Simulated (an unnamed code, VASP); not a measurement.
## MnSO4 in two plane-wave programs

Aim: how closely do two programs agree when they are given the same cell, functional and k mesh? The cell is taken from a series of runs on this material, whose earlier steps may have relaxed, scaled, displaced or heated it; both programs get it as it stands.

Main program and level: unnamed code; plane waves, with VASP 6.6.1 beside it; B3LYP.

### Step 1. The structure

It takes space group Cmcm (No. 63, orthorhombic). The conventional cell has a = 5.267 Å, b = 8.046 Å, c = 6.848 Å, α = 90.00°, β = 90.00°, γ = 90.00°. Mn has 6 O at 2.11 to 2.24 Å nearest. Nearest to S lie 4 O at 1.47 to 1.51 Å. Nearest to O lie 1 S at 1.51 Å and 2 Mn at 2.24 Å. O has 1 S at 1.47 Å and 1 Mn at 2.11 Å nearest. Farther neighbours and most contacts between anions are not listed.

### Step 2. The unnamed code: single point, B3LYP

The unnamed code runs on its default PAW (the set named soft_2) files.

A single point takes one fixed geometry, so differences don't come from the geometry; what else differs is listed under the comparison.

Input file input.yaml:

```yaml
crystal:
  lattice:
    - [2.6335, -4.023, 0.0]
    - [2.6335, 4.023, 0.0]
    - [0.0, 0.0, 6.848]
  atoms:
    - { symbol: Mn, position: [0.0, 0.0, 0.5], spin: 4.2 }
    - { symbol: Mn, position: [0.0, 0.0, 0.0], spin: 4.2 }
    - { symbol: S, position: [0.3549465073, 0.6450534927, 0.75] }
    - { symbol: S, position: [0.6450534927, 0.3549465073, 0.25] }
    - { symbol: O, position: [0.30313087, 0.232374502, 0.25] }
    - { symbol: O, position: [0.69686913, 0.767625498, 0.75] }
    - { symbol: O, position: [0.232374502, 0.30313087, 0.75] }
    - { symbol: O, position: [0.767625498, 0.69686913, 0.25] }
    - { symbol: O, position: [0.7441004752, 0.2558995248, 0.4300074831] }
    - { symbol: O, position: [0.2558995248, 0.7441004752, 0.9300074831] }
    - { symbol: O, position: [0.2558995248, 0.7441004752, 0.5699925169] }
    - { symbol: O, position: [0.7441004752, 0.2558995248, 0.0699925169] }
magnetization:
  spin_polarized: true
kpoints:
  mp_grid: { grid: [4, 4, 3] }
scf:
  lower_state_search: "off"
  occupations: { method: fermi_dirac, width: 0.02 }
hamiltonian:
  xc: b3lyp
output:
  efg:
    contact_densities: true
    quadrupole_moments_barn: { Mn: 0.33, S: -0.0694, O: -0.02558 }
  forces: false
```

Launch:

```
$ dft run input.yaml --threads 4 --pin off --max-ram 8192MiB --backend cpu --events-out ev --progress --plain --runs-dir out
```

Numbers of over 12 decimals in the logs are rounded to 6 here.

What it wrote:

```text
Engine: dft, aarch64-unknown-linux-gnu
Pseudopotentials: kind: paw
Pseudopotential: Mn, paw, valence charge 15, recommended cutoff 420 eV (normal), Mn.paw
Pseudopotential: S, paw, valence charge 6, recommended cutoff 420 eV (normal), S.paw
Pseudopotential: O, paw, valence charge 6, recommended cutoff 420 eV (normal), O.paw
Functional definition: B3LYP
  parameter a0 = 0.2
  parameter ax = 0.72
  parameter ac = 0.81
  exchange = (1 - a0 - ax)*slater_x + ax*b88_x + a0*exact_x
  correlation = (1 - ac)*vwn_rpa_c + ac*lyp_c
Crystal: 12 atoms, lattice volume = 145.103 Å³
Basis set: ecut = 420 eV, 2823 PW (Γ), exchange–correlation on 72×72×96 points (8 copies of the dense FFT grid, shifted against one another)
Bands: 62, of which v1, the nominal top of the filled ones, is band 45 counted from 1 (44 counted from 0)
Symmetry: 8 space group operations
Space group: Cmcm (ITA 63), of the structure as read, at distance tolerance 5.3e-5 Å
Magnetic group: BNS 63.457 (UNI 555), of the structure as read, at distance tolerance 5.3e-5 Å
k-points: 14 of 48
Non-local potential: Mn, projectors of the file, l = 0: 3, l = 1: 2, l = 2: 3, l = 3: 1
Non-local potential: S, projectors of the file, l = 0: 2, l = 1: 2, l = 2: 2
Non-local potential: O, projectors of the file, l = 0: 2, l = 1: 2, l = 2: 1
PAW form: soft (Blöchl's): semilocal exchange-correlation on the pseudo side does not see the compensation charge
PAW frozen core: Mn, regenerated for the run's functional, and the local potential with it (the file was generated under x = pbe(κ = 0.804, μ = 0.219515), c = pbe(β = 0.066725))
PAW frozen core: S, regenerated for the run's functional, and the local potential with it (the file was generated under x = pbe(κ = 0.804, μ = 0.219515), c = pbe(β = 0.066725))
PAW frozen core: O, regenerated for the run's functional, and the local potential with it (the file was generated under x = pbe(κ = 0.804, μ = 0.219515), c = pbe(β = 0.066725))
PAW one-centre angular grid: Mn, 590 points (default); XC on 64 Gauss nodes
PAW one-centre angular grid: S, 110 points (default); XC on 64 Gauss nodes
PAW one-centre angular grid: O, 110 points (default); XC on 64 Gauss nodes
Initial density: superposition of atomic densities (chi_scale 0.1, normalization cell, long waves kept (reshape's long-wave potential 0.10 eV rms))
Starting moments: Σ|m| = 8.4 μB on 2 of 12 sites
Initial wavefunctions: pseudopotential atomic-orbital guess
Functional: x = 0.1 slater + 0.9 b88, c = 0.19 vwn_rpa + 0.81 lyp, warm-up for x = 0.08 slater + 0.72 b88 + 0.2 exact, c = 0.19 vwn_rpa + 0.81 lyp
SCF iter   1: F=—  HF=-14211.339059 eV  |F-HF|=—  |Δ(HF+E_count)|=         —  Δρ=4.18e-1 (↑1.33e-1 ↓4.18e-1)  dr2=5.32e2  dr2_m=3.02e1  M=1.115 μB ∫|m|=1.268 μB  β_m=0.30  ethr=1.00e-1  ⟨swp⟩=5.9  Hψ=5549  notcnv=0
preconditioner: auto → Kerker (q_TF=auto, 2.520 Å⁻¹)  [metal: Δε(μ)=0.013 eV  Ē_g=14.539 eV  σ=0.020 eV  W_gap=0.16  n_scr=36 (ndim 8)  ℏωp=26.5 eV  f_vac=0.059  D(μ)=14.44/eV (n_scr^D=190)]
spin=Collinear: Kerker preconditioning applied to the charge; magnetization (m = ρ↑ − ρ↓) channel mixes plain (no charge-response kernel on spin).
SCF iter   2: F=—  HF=-14184.521478 eV  |F-HF|=—  |Δ(HF+E_count)|=    2.68e1  Δρ=1.09e-1 (↑9.09e-2 ↓1.09e-1)  dr2=3.71e1  dr2_m=9.41e-1  M=10.000 μB ∫|m|=10.000 μB  β_m=0.30  ethr=1.00e-1  ⟨swp⟩=4.4  Hψ=4478  notcnv=0  defer=1
preconditioner: auto → none  [insulator: Δε(μ)=0.469 eV  Ē_g=15.594 eV  σ=0.020 eV  W_gap=1.00  n_scr=36 (ndim 8)  ℏωp=26.5 eV  f_vac=0.046  D(μ)=0.00/eV (n_scr^D=0)]
SCF iter   3: F=—  HF=-14174.075286 eV  |F-HF|=—  |Δ(HF+E_count)|=    1.04e1  Δρ=6.37e-2 (↑3.53e-2 ↓6.37e-2)  dr2=6.87e0  dr2_m=8.08e-1  M=10.000 μB ∫|m|=10.000 μB  β_m=0.30  ethr=4.12e-2  ⟨swp⟩=3.4  Hψ=3973  notcnv=0  defer=2
Mixer restart at iter 3: flushing history
spin-set hold released at iteration 3 (the charge has settled, or the pull on large starting moments outlasts its swing): the magnetisation degrees of freedom join the quasi-Newton model from the next iteration; the mixer history was flushed
iter 4 solved again at ethr=5.28e-4 eV; its pass at ethr=7.64e-3 eV (dr2=4.75e-1 eV) is discarded
SCF iter   4: F=—  HF=-14172.619566 eV  |F-HF|=—  |Δ(HF+E_count)|=    1.46e0  Δρ=3.36e-2 (↑2.73e-2 ↓3.36e-2)  dr2=4.81e-1  dr2_m=8.89e-1  M=10.000 μB ∫|m|=10.001 μB  β_m=0.36  ethr=5.28e-4  ⟨swp⟩=3.2  Hψ=8432  notcnv=0
SCF iter   5: F=—  HF=-14172.916672 eV  |F-HF|=—  |Δ(HF+E_count)|=   2.97e-1  Δρ=2.04e-2 (↑1.67e-2 ↓2.04e-2)  dr2=1.47e-1  dr2_m=3.53e-1  M=10.000 μB ∫|m|=10.003 μB  β_m=0.59  ethr=5.28e-4  ⟨swp⟩=3.8  Hψ=3887  notcnv=0  defer=2
SCF iter   6: F=—  HF=-14173.216186 eV  |F-HF|=—  |Δ(HF+E_count)|=   3.00e-1  Δρ=2.88e-3 (↑2.62e-3 ↓2.88e-3)  dr2=3.68e-2  dr2_m=2.12e-4  M=10.000 μB ∫|m|=10.007 μB  β_m=0.59  ethr=1.63e-4  ⟨swp⟩=4.9  Hψ=5249  notcnv=0  defer=3
[...]
SCF iter   5: F=—  HF=-14178.071904 eV  |F-HF|=—  |Δ(HF+E_count)|=   8.30e-4  Δρ=2.29e-4 (↑1.87e-4 ↓2.29e-4)  dr2=1.82e-4  dr2_m=6.89e-6  M=10.000 μB ∫|m|=10.016 μB  β_m=0.65  ethr=1.98e-7  ⟨swp⟩=4.0  Hψ=4685  notcnv=0
[...]
SCF iter   3: F=—  HF=-14178.071603 eV  |F-HF|=—  |Δ(HF+E_count)|=   3.26e-8  Δρ=1.02e-5 (↑1.02e-5 ↓7.41e-6)  dr2=9.91e-8  dr2_m=4.04e-8  M=10.000 μB ∫|m|=10.016 μB  β_m=0.44  ethr=9.40e-10  ⟨swp⟩=3.5  Hψ=3876  notcnv=0  defer=5
SCF iter   4: F=-14178.071603 eV  HF=-14178.071603 eV  |F-HF|=1.76e-9  |Δ(HF+E_count)|=   3.58e-8  Δρ=4.57e-6 (↑4.57e-6 ↓3.38e-6)  dr2=1.98e-8  dr2_m=8.74e-9  M=10.000 μB ∫|m|=10.016 μB  ethr=1.07e-10  ⟨swp⟩=4.2  Hψ=4508  notcnv=0  defer=8
SCF 3 converged in 4 iterations: F = -14178.071603 eV  dr2 = 1.98e-8
hybrid outer 2: dexx = +1.516e-6 eV, tail = 1.30e-7 eV, Δε = 3.38e-3 eV (about 1.37e-4 eV left of the loop's levels)
this state was not tested for a lower state beside it, because the functional holds exact exchange (a hybrid, or Hartree-Fock), whose exchange loop this test does not read (fock_operator); the stability check (scf.self_checks: high) cannot read this state: a pseudopotential is PAW: the check reads norm-conserving sets alone
hybrid SCF converged: 2 outer / 10 inner (+9 warm-up), last move |dexx| = 1.52e-6 eV, tail = 1.30e-7 eV
Magnetization: 10.0000 μB (50.0000 up, 40.0000 down)
Absolute magnetization: 10.0157 μB (∫|ρ↑−ρ↓|, with the PAW one-centre terms)
Spin contamination: 0.0051 ħ² per cell (⟨S²⟩ above its minimum at these occupations)
Per-site moments (μB) at R_I (Å): [(4.239292, 0.872034), (4.239292, 0.872034), (0.011620, 0.605494), (0.011620, 0.605494), (0.047255, 0.622184), (0.047255, 0.622184), (0.047255, 0.622184), (0.047255, 0.622184), (0.025860, 0.605494), (0.025860, 0.605494), (0.025860, 0.605494), (0.025860, 0.605494)]
Free energy (F): -14178.071603 eV
Frozen-core exchange: fock
Harris-Foulkes:  -14178.071603 eV  (|F-HF|=1.76e-9)
Internal energy: -14178.071603 eV  (E = F + TS)
E sigma→0 (E₀):  -14178.071603 eV
Fermi energy:    7.846999 eV
--- Per-component energies (eV) ---
  E_band       = -1077.185453
  E_kinetic    = 2253.682847
  E_local      = -8816.826706  (includes V_loc(G=0)·N_el)
  E_nonlocal   = 953.771286
  E_hartree    = 3437.765681
  E_xc         = -822.577500
  E_vxc        = -984.981072  (∫ρ·V_xc dr)
  E_exx        = -282.683650  (= α·E_x^exact, valence–valence)
  E_paw        = -5035.069890  (= ΣΔE_a)
  E_vpaw       = -793.016324  (= ΣTr[D̂ρ^β])
  E_aug_tail   = 0.020047  (compensation charges beyond the density's cutoff)
  E_ewald      = -5865.743275
  E_core_change = -0.410444  (= ΣΔE_core)
  E_smearing   = -0.000000  (= −TS)
  E_closure    = 0.000000  (closes the sum)
  Σ components = -14178.071603   (vs F -14178.071603, Δ=1.82e-12)
--- PAW observables at the nuclei: V_zz in 10²¹ V/m², potentials from the cell's mean, atoms counted from 1 ---
  atom   1  Mn V_zz =    -3.377994   η = 0.5882   by run symmetry: allowed   C_q = -26.9542 MHz
            electrostatic potential = -3026.407333 V   contact ρ = 87684.882268 e/Å³   contact ρ_s (e/Å³): all electrons -4.889662, valence +5.153095
  atom   2  Mn V_zz =    -3.377994   η = 0.5882   by run symmetry: allowed   C_q = -26.9542 MHz
            electrostatic potential = -3026.407333 V   contact ρ = 87684.882268 e/Å³   contact ρ_s (e/Å³): all electrons -4.889662, valence +5.153095
  atom   3  S  V_zz =    +1.002871   η = 0.9745   by run symmetry: allowed   C_q = -1.6829 MHz
            electrostatic potential = -1624.680620 V   contact ρ = 19733.961840 e/Å³   contact ρ_s (e/Å³): all electrons +0.719327, valence +0.716225
  atom   4  S  V_zz =    +1.002871   η = 0.9745   by run symmetry: allowed   C_q = -1.6829 MHz
            electrostatic potential = -1624.680620 V   contact ρ = 19733.961840 e/Å³   contact ρ_s (e/Å³): all electrons +0.719327, valence +0.716225
  atom   5  O  V_zz =   +14.760083   η = 0.2632   by run symmetry: allowed   C_q = -9.1294 MHz
            electrostatic potential = -621.017781 V   contact ρ = 2154.301472 e/Å³   contact ρ_s (e/Å³): all electrons +1.010309, valence +1.068628
  atom   6  O  V_zz =   +14.760083   η = 0.2632   by run symmetry: allowed   C_q = -9.1294 MHz
            electrostatic potential = -621.017781 V   contact ρ = 2154.301472 e/Å³   contact ρ_s (e/Å³): all electrons +1.010309, valence +1.068628
  atom   7  O  V_zz =   +14.760083   η = 0.2632   by run symmetry: allowed   C_q = -9.1294 MHz
            electrostatic potential = -621.017781 V   contact ρ = 2154.301472 e/Å³   contact ρ_s (e/Å³): all electrons +1.010309, valence +1.068628
  atom   8  O  V_zz =   +14.760083   η = 0.2632   by run symmetry: allowed   C_q = -9.1294 MHz
            electrostatic potential = -621.017781 V   contact ρ = 2154.301472 e/Å³   contact ρ_s (e/Å³): all electrons +1.010309, valence +1.068628
  atom   9  O  V_zz =   +14.480485   η = 0.2112   by run symmetry: allowed   C_q = -8.9565 MHz
            electrostatic potential = -621.384918 V   contact ρ = 2154.676605 e/Å³   contact ρ_s (e/Å³): all electrons +0.597830, valence +0.628337
  atom  10  O  V_zz =   +14.480485   η = 0.2112   by run symmetry: allowed   C_q = -8.9565 MHz
            electrostatic potential = -621.384918 V   contact ρ = 2154.676605 e/Å³   contact ρ_s (e/Å³): all electrons +0.597830, valence +0.628337
  atom  11  O  V_zz =   +14.480485   η = 0.2112   by run symmetry: allowed   C_q = -8.9565 MHz
            electrostatic potential = -621.384918 V   contact ρ = 2154.676605 e/Å³   contact ρ_s (e/Å³): all electrons +0.597830, valence +0.628337
  atom  12  O  V_zz =   +14.480485   η = 0.2112   by run symmetry: allowed   C_q = -8.9565 MHz
            electrostatic potential = -621.384918 V   contact ρ = 2154.676605 e/Å³   contact ρ_s (e/Å³): all electrons +0.597830, valence +0.628337
--- Band table (eV; the first three rows and the last of 28) ---
  k-point 0 ↑: bands = [... 41 lower, 3.3440, 3.4983, 3.5247, 3.5364, 3.5635, 4.1493, 4.4208, 4.8730, ... 2 higher]
  k-point 1 ↑: bands = [... 41 lower, 3.4285, 3.5570, 3.5761, 3.5987, 3.6172, 4.3095, 4.5386, 4.6848, ... 2 higher]
  k-point 2 ↑: bands = [... 41 lower, 3.1711, 3.3936, 3.5039, 3.6361, 3.8935, 4.0812, 4.4753, 4.8423, ... 2 higher]
  k-point 13 ↓: bands = [... 41 lower, 10.9891, 11.0915, 11.0924, 11.2061, 11.2657, 11.6420, 12.1914, 12.2457, ... 2 higher]
  guard bands above this table: 11 of the run's 62 bands. The solve was not asked for them (output.publish_guard_bands: true or output.eigenvalues: true publishes all)
```

The job ended after 73 s (4 threads of Arm Neoverse V1, shared host; peak memory 2.8 GiB).

Reading the cycles: dr2 is the Hartree energy of the density residual (eV), the measure of convergence; HF is the Harris–Foulkes estimate of the energy, which meets the free energy F at convergence.

(Continued in part 2 of 2.)

[Lines on the potential files, build, host, timing and source positions are cut from VASP's logs without a mark.]

[Logs are printed without paths, hosts, clocks, repeated set-up lines and the standing remarks that a program may print on its own settings, such as how far it seeks lower states.]

[Hosts, paths, dates, database ids (printed as entryN), source tags and the programs' standing remarks are cut or masked in the printed files.]

[VASP runs that did not converge can be left out without a line of their own.]
